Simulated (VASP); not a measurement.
# NiPt (P4/mmm) in VASP: electric field gradients with PBE

Aim: the electric field gradients of NiPt with PBE.

Everything below comes from runs of VASP 6.6.1. Logs are shortened: lines on timing, memory, paths and dates and some standing lists are left out, and cuts for length are marked.

## 1. The structure

It takes space group P4/mmm (No. 123, tetragonal). Conventional cell: a = 2.718 Å, b = 2.718 Å, c = 3.633 Å, α = 90.00°, β = 90.00°, γ = 90.00°. Ni (site symmetry 4/mmm) is surrounded by 8 Pt at 2.64 Å and 4 Ni at 2.72 Å. Pt (site symmetry 4/mmm) is surrounded by 8 Ni at 2.64 Å and 4 Pt at 2.72 Å.

The cell comes from a database or a generator and needn't be the stable form of this composition.

## 2. Electric field gradients, PBE, collinear spin, typed start

INCAR

```
ALGO = Normal ; EDIFF = 1E-8
ENCUT = 520 ; GGA = PE
ISIF = 2 ; ISMEAR = 0
ISPIN = 2 ; LASPH = True
LCHARG = False ; LEFG = True
LMAXMIX = 4 ; LORBIT = 11
LREAL = False ; LWAVE = False
MAGMOM = 0.82 0.36 ; NBANDS = 21
NELM = 150 ; PREC = Accurate
SIGMA = 0.2
```

KPOINTS

```
k-points
0
Gamma
  16 16 12
```

POSCAR

```
NiPt
1.0
    2.7181431181      0.0000000000      0.0000000000
    0.0000000000      2.7181431181      0.0000000000
    0.0000000000      0.0000000000      3.6332583464
Ni Pt
1 1
Direct
    0.5000000000      0.5000000000      0.5000000000
    0.0000000000      0.0000000000      0.0000000000
```

Potentials or basis: VASP PAW PBE potentials, release 64 (Ni, Pt).

The run is started by

```
$ cat potpaw_PBE.64/Ni/POTCAR potpaw_PBE.64/Pt/POTCAR > POTCAR
$ mpirun -np 1 vasp_std > vasp.out
```

OUTCAR:

```text
EDIFF = 1E-8
   ENCUT = 520
   GGA = PE
   ISIF = 2
   ISMEAR = 0
   ISPIN = 2
   LASPH = True
   LORBIT = 11
   LREAL = False
   NELM = 150
   PREC = Accurate

 ion  position               nearest neighbor table
   1  0.500  0.500  0.500-   2 2.64   2 2.64   2 2.64   2 2.64   2 2.64   2 2.64   2 2.64   2 2.64

   2  0.000  0.000  0.000-   1 2.64   1 2.64   1 2.64   1 2.64   1 2.64   1 2.64   1 2.64   1 2.64

  LATTYP: Found a simple tetragonal cell.
 ALAT       =     2.7181431181
 C/A-ratio  =     1.3366692586

  Lattice vectors:

 A1 = (   2.7181431181,   0.0000000000,   0.0000000000)
 A2 = (   0.0000000000,   2.7181431181,   0.0000000000)
 A3 = (   0.0000000000,   0.0000000000,   3.6332583464)

Analysis of symmetry for initial positions (statically):
=====================================================================
 Subroutine PRICEL returns:
 Original cell was already a primitive cell.

 Routine SETGRP: Setting up the symmetry group for a
 simple tetragonal supercell.

 Subroutine GETGRP returns: Found 16 space group operations
 (whereof 16 operations were pure point group operations)
 out of a pool of 16 trial point group operations.

The static configuration has the point symmetry D_4h.

Analysis of symmetry for dynamics (positions and initial velocities):
=====================================================================
 Subroutine PRICEL returns:
 Original cell was already a primitive cell.

 Routine SETGRP: Setting up the symmetry group for a
 simple tetragonal supercell.

 Subroutine GETGRP returns: Found 16 space group operations
 (whereof 16 operations were pure point group operations)
 out of a pool of 16 trial point group operations.

The dynamic configuration has the point symmetry D_4h.

Analysis of structural, dynamic, and magnetic symmetry:
=====================================================================
 Subroutine PRICEL returns:
 Original cell was already a primitive cell.

 Routine SETGRP: Setting up the symmetry group for a
[... 167 lines left out ...]
      2       4.0105      1.00000
      3       4.0737      1.00000
      4       6.9363      1.00000
      5       6.9363      1.00000
      6       7.7322      1.00000
[... 565 lines left out ...]
     20      33.9316      0.00000
     21      35.0903      0.00000

 [... further k-points ...]

 spin component 2

 k-point     1 :       0.0000    0.0000    0.0000
  band No.  band energies     occupation
      1       0.4719      1.00000
      2       4.2115      1.00000
      3       4.2330      1.00000
      4       7.4488      1.00000
      5       7.4488      1.00000
      6       8.2828      1.00000
[... 565 lines left out ...]
     20      34.0195      0.00000
     21      35.0753      0.00000

 [... further k-points ...]

------------------------ aborting loop because EDIFF is reached ----------------------------------------

  FORCE on cell =-STRESS in cart. coord.  units (eV):
  Direction    XX          YY          ZZ          XY          YZ          ZX
  --------------------------------------------------------------------------------------
  -------------------------------------------------------------------------------------
  Total       -0.0593327     -0.0593327     -0.0494728      0.0000000      0.0000000      0.0000000
  in kB       -3.5413072     -3.5413072     -2.9528135      0.0000000      0.0000000      0.0000000
  external PRESSURE =      -3.3451426 kB  Pullay stress =       0.0000000 kB

 VOLUME and BASIS-vectors are now :
 -----------------------------------------------------------------------------
  energy-cutoff  :      520.00
  volume of cell :       26.84
      direct lattice vectors                 reciprocal lattice vectors
     2.718143118  0.000000000  0.000000000     0.367898215  0.000000000  0.000000000
     0.000000000  2.718143118  0.000000000     0.000000000  0.367898215  0.000000000
     0.000000000  0.000000000  3.633258346     0.000000000  0.000000000  0.275235038

 POSITION                                       TOTAL-FORCE (eV/Angst)
 -----------------------------------------------------------------------------------
      1.35907      1.35907      1.81663         0.000000      0.000000      0.000000
      0.00000      0.00000      0.00000         0.000000      0.000000      0.000000
 -----------------------------------------------------------------------------------
    total drift:                               -0.000000      0.000000      0.000000

  FREE ENERGIE OF THE ION-ELECTRON SYSTEM (eV)
  ---------------------------------------------------
  free  energy   TOTEN  =       -11.7955047923 eV

  energy  without entropy=      -11.7352641541  energy(sigma->0) =      -11.76538447

 Electric field gradients (V/A^2)
---------------------------------------------------------------------
 ion       V_xx      V_yy      V_zz      V_xy      V_xz      V_yz
---------------------------------------------------------------------
   1       0.805     0.805    -1.610     0.000     0.000    -0.000
   2     -37.138   -37.138    74.277    -0.000     0.000     0.000
---------------------------------------------------------------------

 Electric field gradients after diagonalization (V/A^2)
 (convention: |V_zz| > |V_xx| > |V_yy|)
----------------------------------------------------------------------
 ion       V_xx      V_yy      V_zz     asymmetry (V_yy - V_xx)/ V_zz
----------------------------------------------------------------------
   1       0.805     0.805    -1.610       0.000
   2     -37.138   -37.138    74.277       0.000
----------------------------------------------------------------------

           NMR quadrupolar parameters

 Cq : quadrupolar parameter    Cq=e*Q*V_zz/h
 eta: asymmetry parameters     (V_yy - V_xx)/ V_zz
 Q  : nuclear electric quadrupole moment in mb (millibarn)
----------------------------------------------------------------------
 ion       Cq(MHz)       eta       Q (mb)
----------------------------------------------------------------------
   1      -0.004       0.000       1.000
   2       0.180       0.000       1.000
----------------------------------------------------------------------

 total charge

# of ion       s       p       d       tot
------------------------------------------
    1        0.427   0.441   8.302   9.169
    2        0.693   0.614   8.037   9.344
--------------------------------------------------
tot          1.119   1.055  16.339  18.513

 magnetization (x)

# of ion       s       p       d       tot
------------------------------------------
    1       -0.003  -0.009   0.722   0.710
    2       -0.005  -0.022   0.342   0.316
--------------------------------------------------
tot         -0.007  -0.031   1.063   1.026
```

OSZICAR:

```text
N       E                     dE             d eps       ncg     rms          rms(c)
DAV:   1     0.108579002263E+03    0.10858E+03   -0.90345E+03 27604   0.111E+03
DAV:   2    -0.802566980730E+01   -0.11660E+03   -0.10698E+03 27485   0.241E+02
DAV:   3    -0.130756451157E+02   -0.50500E+01   -0.48939E+01 30578   0.534E+01
[... 11 lines left out ...]
DAV:  15    -0.117955048796E+02   -0.81473E-08   -0.27859E-07 37096   0.941E-03    0.260E-03
DAV:  16    -0.117955047817E+02    0.97920E-07   -0.20447E-08 23721   0.176E-03    0.699E-04
DAV:  17    -0.117955047654E+02    0.16324E-07   -0.43060E-09 15763   0.765E-04    0.404E-04
DAV:  18    -0.117955047873E+02   -0.21934E-07   -0.10781E-09 14980   0.481E-04    0.196E-04
DAV:  19    -0.117955047923E+02   -0.49959E-08   -0.40937E-10 14695   0.230E-04
   1 F= -.11795505E+02 E0= -.11765384E+02  d E =-.602406E-01  mag=     1.0142
```

It took 3.6 min on 1 thread of Intel Xeon Platinum 8488C (Sapphire Rapids), shared host; peak memory 0.36 GiB.

What came out:

- Free energy: -11.7955 eV
- Pressure: -0.3 GPa
- Band gap on the k mesh: none (metal or under the smearing width)
- Net moment: 1.01 μB per cell
- Site moments: Ni +0.71; Pt +0.32 μB
- Valence electrons inside the program's atomic spheres: Ni 9.17; Pt 9.34

Electric field gradients, principal values (V/Å²):
```csv
atom,Vxx,Vyy,Vzz
1 Ni,0.805,0.805,-1.610
2 Pt,-37.138,-37.138,74.277
```

Spin-orbit coupling is left out, which matters for the levels of Pt.
